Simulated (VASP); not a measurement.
# A VASP study of Cu2O (Cuprite) (PBEsol): structure first, properties next, part 5 of 7

What structure and properties does PBEsol give Cu2O (Cuprite), and how near are they to the measured ones? The start is a cell from a database of measured crystal structures.

VASP 6.6.1, plane waves and PAW; the level of theory is named at each step.

So far, least gap on mesh and path (eV): step 5 (bands along the symmetry lines (PBEsol)) 0.549. The relaxed cell has a = 4.233 Å (conventional setting).

### 8. Optical spectrum (PBEsol)

Level of this step: PBEsol; plane waves and PAW (Cu, O) (VASP).

LOPTICS sums transitions from filled to empty bands. The mesh is finer than in the run before. NBANDS is raised for it.

INCAR reads:

```
SYSTEM = Cu2O
PREC = Accurate
ENCUT = 520
EDIFF = 1E-06
NELM = 100
ISMEAR = 0
SIGMA = 0.05
LREAL = .FALSE.
ALGO = Normal
GGA = PS
NBANDS = 76
LASPH = .TRUE.
LORBIT = 11
LWAVE = .FALSE.
LCHARG = .FALSE.
KPAR = 4
LOPTICS = .TRUE.
NEDOS = 1500
CSHIFT = 0.1
```

POSCAR reads:

```
Cu2O
1.0
    4.2328119204      0.0000000000      0.0000000000
    0.0000000000      4.2328119204      0.0000000000
    0.0000000000      0.0000000000      4.2328119204
Cu O
4 2
Direct
    0.2500000000      0.2500000000      0.2500000000
    0.2500000000      0.7500000000      0.7500000000
    0.7500000000      0.7500000000      0.2500000000
    0.7500000000      0.2500000000      0.7500000000
    0.0000000000      0.0000000000      0.0000000000
    0.5000000000      0.5000000000      0.5000000000
```

KPOINTS reads:

```
Automatic mesh
0
Gamma
8 8 8
0 0 0
```

The projector-augmented-wave data sets are Cu and O (PBE family, release 64).

Command:

```console
$ mpirun -np 4 vasp_std
```

Output:

```text
[... set-up lines as in an earlier step ...]
 entering main loop
       N       E                     dE             d eps       ncg     rms          rms(c)
DAV:   1     0.558338290544E+03    0.55834E+03   -0.18032E+04  6656   0.116E+03
DAV:   2     0.799268835266E+02   -0.47841E+03   -0.40823E+03  5320   0.285E+02
DAV:   3    -0.303468915545E+02   -0.11027E+03   -0.97899E+02  5652   0.119E+02
DAV:   4    -0.362160150349E+02   -0.58691E+01   -0.57895E+01  6224   0.340E+01
DAV:   5    -0.362986829885E+02   -0.82668E-01   -0.82628E-01  6328   0.445E+00    0.194E+01
DAV:   6    -0.341512552466E+02    0.21474E+01   -0.16948E+01  7548   0.712E+01    0.137E+01
DAV:   7    -0.300210879056E+02    0.41302E+01   -0.59422E+00  7328   0.452E+01    0.240E+00
DAV:   8    -0.299934119095E+02    0.27676E-01   -0.31808E-01  7376   0.282E+00    0.150E+00
DAV:   9    -0.299673224855E+02    0.26089E-01   -0.22942E-02  8064   0.172E+00    0.143E-01
DAV:  10    -0.299672635594E+02    0.58926E-04   -0.39972E-03  6936   0.620E-01    0.924E-02
DAV:  11    -0.299672095303E+02    0.54029E-04   -0.50993E-04  6164   0.254E-01    0.308E-02
DAV:  12    -0.299672045025E+02    0.50278E-05   -0.70477E-05  6476   0.824E-02    0.725E-03
DAV:  13    -0.299672048634E+02   -0.36089E-06   -0.66347E-06  6096   0.147E-02
   1 F= -.29967205E+02 E0= -.29967205E+02  d E =-.878665E-11
 optical routines
 imaginary and real dielectric function
 recalculating local potential from charge density
 direction            1
 direction            2
 direction            3
```

It took 20 s on 4 MPI ranks of Intel Xeon 6975P-C (Granite Rapids), shared host; peak memory 1.6 GiB; 71 s of CPU time.

Parts of OUTCAR (step 8):

```text
   k-points           NKPTS =     35   k-points in BZ     NKDIM =     35   number of bands    NBANDS=     76

   NELECT =      56.0000    total number of electrons

 E-fermi :   5.0277

 k-point     1 :       0.0000    0.0000    0.0000
  band No.  band energies     occupation
    ...
     24       3.2117      2.00000
     25       3.2117      2.00000
     26       4.8230      2.00000
     27       4.8230      2.00000
     28       4.8230      2.00000
     29       5.3720      0.00000
     30       5.9402      0.00000
     31       5.9402      0.00000
     32      12.8440      0.00000
     33      12.8440      0.00000
    ...

  Total        0.0925260      0.0925260      0.0925260      0.0000000      0.0000000      0.0000000
  in kB        1.9547328      1.9547328      1.9547328      0.0000000      0.0000000      0.0000000
  external PRESSURE =       1.9547328 kB  Pullay stress =       0.0000000 kB

 POSITION                                       TOTAL-FORCE (eV/Angst)
 -----------------------------------------------------------------------------------
      1.05820      1.05820      1.05820         0.000000      0.000000     -0.000000
      1.05820      3.17461      3.17461        -0.000000     -0.000000     -0.000000
      3.17461      3.17461      1.05820        -0.000000      0.000000     -0.000000
      3.17461      1.05820      3.17461         0.000000      0.000000      0.000000
      0.00000      0.00000      0.00000        -0.000000     -0.000000     -0.000000
      2.11641      2.11641      2.11641        -0.000000     -0.000000     -0.000000
 -----------------------------------------------------------------------------------
    total drift:                               -0.000000      0.000000      0.000000

  FREE ENERGIE OF THE ION-ELECTRON SYSTEM (eV)
  ---------------------------------------------------
  free  energy   TOTEN  =       -29.9672048634 eV

  energy  without entropy=      -29.9672048634  energy(sigma->0) =      -29.96720486

 plasma frequency squared (from intraband transitions) (eV^2)
  --------------------------------------------------------------------------------------
       0.000      -0.000      -0.000
      -0.000       0.000      -0.000
      -0.000      -0.000       0.000

[... 9 parts as in an earlier step ...]

[... 7 further parts left out ...]
```

With so small a gap the low-energy part of the spectrum hangs on the few k-points near the gap and is not converged. These are independent-particle spectra without excitons or local fields, and fine structure depends on the mesh and on CSHIFT.

This step gave:

```
SCF cycles           : 13
bands                : 76
irreducible k-points : 35
Fermi energy         : 5.028 eV
pressure             : 0.1955 GPa
```

The imaginary dielectric function, xx has structure finer than the step of the table below, so its rows give means over 1 eV, whole bins alone (the curve runs from 0 to 25.0 eV). Peaks (eV: height): 1.4: 4.78, 1.9: 4.43, 3.1: 14.5, 3.6: 12.3.

The imaginary dielectric function, xx by photon energy; means over each step:

photon energy (eV), imaginary dielectric function, xx and a bar:
```
        1        1.9 ####
        2        4.0 ##########
        3       11.2 ##############################
        4       10.5 ############################
        5        4.9 ############
        6        3.5 ########
        7        2.7 ######
        8        3.4 ########
        9        2.3 #####
       10        2.0 ####
       11        1.9 ####
       12        1.7 ###
       13        1.4 ##
       14        1.2 ##
       15        1.2 ##
       16        1.1 ##
       17        1.0 #
       18        1.1 ##
       19        1.0 #
       20        0.7 #
       21        0.7 
       22        0.6 
       23        0.6 
       24        0.5
```

Table of real dielectric function, xx by photon energy:

photon energy (eV), real dielectric function, xx and a bar from the least value:
```
        0       10.0 #########################
        1       12.3 ##############################
        2       10.6 ##########################
        3       10.1 #########################
        4        0.8 ####
        5       -1.1 
        6       -0.2 ##
        7        0.6 ####
        8        0.2 ###
        9        0.4 ###
       10        0.4 ###
       11        0.2 ###
       12        0.0 ##
       13        0.4 ###
       14        0.3 ###
       15        0.5 ###
       16        0.5 ####
       17        0.5 ####
       18        0.4 ###
       19        0.4 ###
       20        0.3 ###
       21        0.4 ###
       22        0.4 ###
       23        0.6 ####
       24        0.6 ####
```

The mean of ε2 over directions passes 5 % of its top at 0.93 eV, against a least direct gap of 0.55 eV on this mesh, so the first direct transitions are weak, forbidden or few.

### 9. Field gradients at the nuclei (PBEsol)

Field gradients probe how far the charge around each nucleus departs from cubic symmetry; LASPH keeps the non-spherical terms inside the spheres.

INCAR reads:

```
SYSTEM = Cu2O
PREC = Accurate
ENCUT = 520
EDIFF = 1E-07
NELM = 100
ISMEAR = 0
SIGMA = 0.05
LREAL = .FALSE.
ALGO = Normal
GGA = PS
NBANDS = 34
LASPH = .TRUE.
LORBIT = 11
LWAVE = .FALSE.
LCHARG = .FALSE.
KPAR = 4
LEFG = .TRUE.
```

POSCAR is that of step 8.

KPOINTS reads:

```
Automatic mesh
0
Gamma
5 5 5
0 0 0
```

Command:

```console
$ mpirun -np 4 vasp_std
```

Output:

```text
[... set-up lines as in an earlier step ...]
 entering main loop
       N       E                     dE             d eps       ncg     rms          rms(c)
[... 14 cycles as in an earlier step ...]
DAV:  15    -0.299633281433E+02    0.23457E-06   -0.11330E-06   952   0.160E-02    0.231E-03
DAV:  16    -0.299633281173E+02    0.26000E-07   -0.44733E-07   684   0.512E-03
ion   1
     0.0000000   -11.6097065   -11.6097065    -0.0000000   -11.6097065    -0.0000000
     0.0000464   -11.6097063   -11.6097063    -0.0000000   -11.6097063    -0.0000000
     0.0000639   -11.6097062   -11.6097062    -0.0000000   -11.6097062    -0.0000000
     0.0000880   -11.6097059   -11.6097059    -0.0000000   -11.6097059    -0.0000000
     0.0001211   -11.6097054   -11.6097054    -0.0000000   -11.6097054    -0.0000000

     0.0000000    35.2686817    35.2686817    -0.0000000    35.2686817    -0.0000000
     0.0000464    35.2655863    35.2655863    -0.0000000    35.2655863    -0.0000000
     0.0000639    35.2637157    35.2637157    -0.0000000    35.2637157    -0.0000000
     0.0000880    35.2606021    35.2606021    -0.0000000    35.2606021    -0.0000000
     0.0001211    35.2554456    35.2554456    -0.0000000    35.2554456    -0.0000000

ion   2
     0.0000000    11.6097065   -11.6097065    -0.0000000    11.6097065     0.0000000
     0.0000464    11.6097063   -11.6097063    -0.0000000    11.6097063     0.0000000
     0.0000639    11.6097062   -11.6097062    -0.0000000    11.6097062     0.0000000
     0.0000880    11.6097059   -11.6097059    -0.0000000    11.6097059     0.0000000
     0.0001211    11.6097054   -11.6097054    -0.0000000    11.6097054     0.0000000

     0.0000000   -35.2686817    35.2686817    -0.0000000   -35.2686817     0.0000000
     0.0000464   -35.2655863    35.2655863    -0.0000000   -35.2655863     0.0000000
     0.0000639   -35.2637157    35.2637157    -0.0000000   -35.2637157     0.0000000
     0.0000880   -35.2606021    35.2606021    -0.0000000   -35.2606021     0.0000000
     0.0001211   -35.2554456    35.2554456    -0.0000000   -35.2554456     0.0000000

ion   3
     0.0000000   -11.6097065    11.6097065    -0.0000000    11.6097065    -0.0000000
     0.0000464   -11.6097063    11.6097063    -0.0000000    11.6097063    -0.0000000
     0.0000639   -11.6097062    11.6097062    -0.0000000    11.6097062    -0.0000000
     0.0000880   -11.6097059    11.6097059    -0.0000000    11.6097059    -0.0000000
     0.0001211   -11.6097054    11.6097054    -0.0000000    11.6097054    -0.0000000

     0.0000000    35.2686817   -35.2686817    -0.0000000   -35.2686817    -0.0000000
     0.0000464    35.2655863   -35.2655863    -0.0000000   -35.2655863    -0.0000000
     0.0000639    35.2637157   -35.2637157    -0.0000000   -35.2637157    -0.0000000
     0.0000880    35.2606021   -35.2606021    -0.0000000   -35.2606021    -0.0000000
     0.0001211    35.2554456   -35.2554456    -0.0000000   -35.2554456    -0.0000000

ion   4
     0.0000000    11.6097065    11.6097065    -0.0000000   -11.6097065     0.0000000
     0.0000464    11.6097063    11.6097063    -0.0000000   -11.6097063     0.0000000
     0.0000639    11.6097062    11.6097062    -0.0000000   -11.6097062     0.0000000
     0.0000880    11.6097059    11.6097059    -0.0000000   -11.6097059     0.0000000
     0.0001211    11.6097054    11.6097054    -0.0000000   -11.6097054     0.0000000

     0.0000000   -35.2686817   -35.2686817    -0.0000000    35.2686817     0.0000000
     0.0000464   -35.2655863   -35.2655863    -0.0000000    35.2655863     0.0000000
     0.0000639   -35.2637157   -35.2637157    -0.0000000    35.2637157     0.0000000
     0.0000880   -35.2606021   -35.2606021    -0.0000000    35.2606021     0.0000000
     0.0001211   -35.2554456   -35.2554456    -0.0000000    35.2554456     0.0000000

ion   5
     0.0000000    -0.0000000     0.0000000    -0.0000000     0.0000000     0.0000000
     0.0000293    -0.0000000     0.0000000    -0.0000000     0.0000000     0.0000000
     0.0000403    -0.0000000     0.0000000    -0.0000000     0.0000000     0.0000000
     0.0000555    -0.0000000     0.0000000    -0.0000000     0.0000000     0.0000000
     0.0000765    -0.0000000     0.0000000    -0.0000000     0.0000000     0.0000000

     0.0000000    -0.0000000     0.0000000    -0.0000000     0.0000000     0.0000000
     0.0000293    -0.0000000     0.0000000    -0.0000000     0.0000000     0.0000000
     0.0000403    -0.0000000     0.0000000    -0.0000000     0.0000000     0.0000000
     0.0000555    -0.0000000     0.0000000    -0.0000000     0.0000000     0.0000000
     0.0000765    -0.0000000     0.0000000    -0.0000000     0.0000000     0.0000000

ion   6
     0.0000000    -0.0000000     0.0000000    -0.0000000     0.0000000    -0.0000000
     0.0000293    -0.0000000     0.0000000    -0.0000000     0.0000000    -0.0000000
     0.0000403    -0.0000000     0.0000000    -0.0000000     0.0000000    -0.0000000
     0.0000555    -0.0000000     0.0000000    -0.0000000     0.0000000    -0.0000000
     0.0000765    -0.0000000     0.0000000    -0.0000000     0.0000000    -0.0000000

     0.0000000    -0.0000000     0.0000000    -0.0000000     0.0000000    -0.0000000
     0.0000293    -0.0000000     0.0000000    -0.0000000     0.0000000    -0.0000000
     0.0000403    -0.0000000     0.0000000    -0.0000000     0.0000000    -0.0000000
     0.0000555    -0.0000000     0.0000000    -0.0000000     0.0000000    -0.0000000
     0.0000765    -0.0000000     0.0000000    -0.0000000     0.0000000    -0.0000000

   1 F= -.29963328E+02 E0= -.29963328E+02  d E =-.381900E-11
```

It took 7.2 s on 4 MPI ranks; peak memory 0.7 GiB; 19 s of CPU time.

Parts of OUTCAR (step 9):

```text
   NELECT =      56.0000    total number of electrons

 E-fermi :   5.0445

 k-point     1 :       0.0000    0.0000    0.0000
  band No.  band energies     occupation
    ...
     24       3.2144      2.00000
     25       3.2144      2.00000
     26       4.8266      2.00000
     27       4.8266      2.00000
     28       4.8266      2.00000
     29       5.3756      0.00000
     30       5.9402      0.00000
     31       5.9402      0.00000
     32      12.8456      0.00000
     33      12.8456      0.00000
    ...

  Total       -0.0231826     -0.0231826     -0.0231826      0.0000000      0.0000000     -0.0000000
  in kB       -0.4897636     -0.4897636     -0.4897636      0.0000000      0.0000000     -0.0000000
  external PRESSURE =      -0.4897636 kB  Pullay stress =       0.0000000 kB

 POSITION                                       TOTAL-FORCE (eV/Angst)
 -----------------------------------------------------------------------------------
      1.05820      1.05820      1.05820        -0.000000     -0.000000      0.000000
      1.05820      3.17461      3.17461         0.000000     -0.000000      0.000000
      3.17461      3.17461      1.05820        -0.000000      0.000000      0.000000
      3.17461      1.05820      3.17461         0.000000      0.000000     -0.000000
      0.00000      0.00000      0.00000        -0.000000     -0.000000     -0.000000
      2.11641      2.11641      2.11641        -0.000000     -0.000000     -0.000000
 -----------------------------------------------------------------------------------
    total drift:                               -0.000000      0.000000      0.000000

  FREE ENERGIE OF THE ION-ELECTRON SYSTEM (eV)
  ---------------------------------------------------
  free  energy   TOTEN  =       -29.9633281173 eV

  energy  without entropy=      -29.9633281172  energy(sigma->0) =      -29.96332812

 Electric field gradients after diagonalization (V/A^2)
 (convention: |V_zz| > |V_xx| > |V_yy|)
----------------------------------------------------------------------
 ion       V_xx      V_yy      V_zz     asymmetry (V_yy - V_xx)/ V_zz
----------------------------------------------------------------------
   1      36.849    36.849   -73.698       0.000
   2      36.849    36.849   -73.698       0.000
   3      36.849    36.849   -73.698       0.000
   4      36.849    36.849   -73.698       0.000
   5      -0.000    -0.000    -0.000      -0.058
   6      -0.000    -0.000    -0.000      -0.403
----------------------------------------------------------------------

[... 10 parts as in an earlier step ...]

[... 7 further parts left out ...]
```

This step gave:

| Quantity | Value |
| --- | --- |
| SCF cycles | 16 |
| bands | 34 |
| irreducible k-points | 10 |
| free energy (TOTEN) | -29.96 eV |
| Fermi energy | 5.045 eV |
| pressure | -0.04898 GPa |

Electric field gradients, by row:

```csv
atom,Vxx (V/Å²),Vyy (V/Å²),Vzz (V/Å²),asymmetry
Cu1,36.85,36.85,-73.7,0
Cu2,36.85,36.85,-73.7,0
Cu3,36.85,36.85,-73.7,0
Cu4,36.85,36.85,-73.7,0
O5,0,0,0,-
O6,0,0,0,-
```

The largest gradient, -73.70 V/Å², sits on Cu1 and like sites; times the quadrupole moment of a nucleus that has one, it gives the coupling that NMR and NQR see.

### 10. Core levels (PBEsol)

Core levels shift with the potential at each site, so they tell like atoms on unlike sites apart.

Edit INCAR of step 9 so:

```diff
@@ -3,3 +3,3 @@
 ENCUT = 520
-EDIFF = 1E-07
+EDIFF = 1E-06
 NELM = 100
@@ -16,2 +16,2 @@
 KPAR = 4
-LEFG = .TRUE.
+ICORELEVEL = 1
```

POSCAR is that of step 9.

KPOINTS is that of step 9.

Command:

```console
$ mpirun -np 4 vasp_std
```

Output:

```text
[... set-up lines as in an earlier step ...]
 entering main loop
       N       E                     dE             d eps       ncg     rms          rms(c)
[... 15 cycles as in an earlier step ...]
   1 F= -.29963328E+02 E0= -.29963328E+02  d E =-.374089E-11
```

Wall time 7 s (4 MPI ranks); peak memory 0.7 GiB.

From OUTCAR (step 10):

```text
   NELECT =      56.0000    total number of electrons

 the core state eigenenergies are
   1-  1s  -8843.3888  2s  -1055.6655  2p   -910.1280  3s   -107.3971  3p    -64.7748

   2-  1s  -8843.3888  2s  -1055.6655  2p   -910.1280  3s   -107.3971  3p    -64.7748

   3-  1s  -8843.3888  2s  -1055.6655  2p   -910.1280  3s   -107.3971  3p    -64.7748

   4-  1s  -8843.3888  2s  -1055.6655  2p   -910.1280  3s   -107.3971  3p    -64.7748

   5-  1s   -502.8872
   6-  1s   -502.8872

 E-fermi :   5.0447

[... 20 parts as in an earlier step ...]

[... 1 further part left out ...]
```

These are scalar-relativistic Kohn-Sham levels of the ground state, with no core hole, so they are not binding energies.

Numbers from this step:

```yaml
scf_cycles: 15
pressure: -0.07354 GPa
gap_on_the_k_mesh: 0.5491 eV
least_direct_gap_on_the_k_mesh: 0.5491 eV
```

Kohn-Sham core levels. Core levels, by row:

```csv
atom,shell,level below the valence-band top (eV)
Cu1,1s,8848
Cu1,2s,1060
Cu1,2p,915
Cu1,3s,112.2
Cu1,3p,69.6
Cu2,1s,8848
Cu2,2s,1060
Cu2,2p,915
Cu2,3s,112.2
Cu2,3p,69.6
Cu3,1s,8848
Cu3,2s,1060
Cu3,2p,915
Cu3,3s,112.2
Cu3,3p,69.6
Cu4,1s,8848
Cu4,2s,1060
Cu4,2p,915
Cu4,3s,112.2
Cu4,3p,69.6
O5,1s,507.7
O6,1s,507.7
```

Atoms of one element give levels within 0.1 eV of each other.

(Continued in part 6 of 7.)

[Lines on the potential files, build, host, timing and source positions are cut from VASP's logs without a mark.]

[Logs are printed without paths, hosts, clocks, repeated set-up lines and the standing remarks that a program may print on its own settings, such as how far it seeks lower states.]

[Hosts, paths, dates, database ids (printed as entryN), source tags and the programs' standing remarks are cut or masked in the printed files.]

[A measured line is paired with the nearest computed mode of its activity, which favours agreement.]

[In band tables of VASP the shares of atoms and orbitals are scaled to a sum of 1 inside the atoms' spheres.]
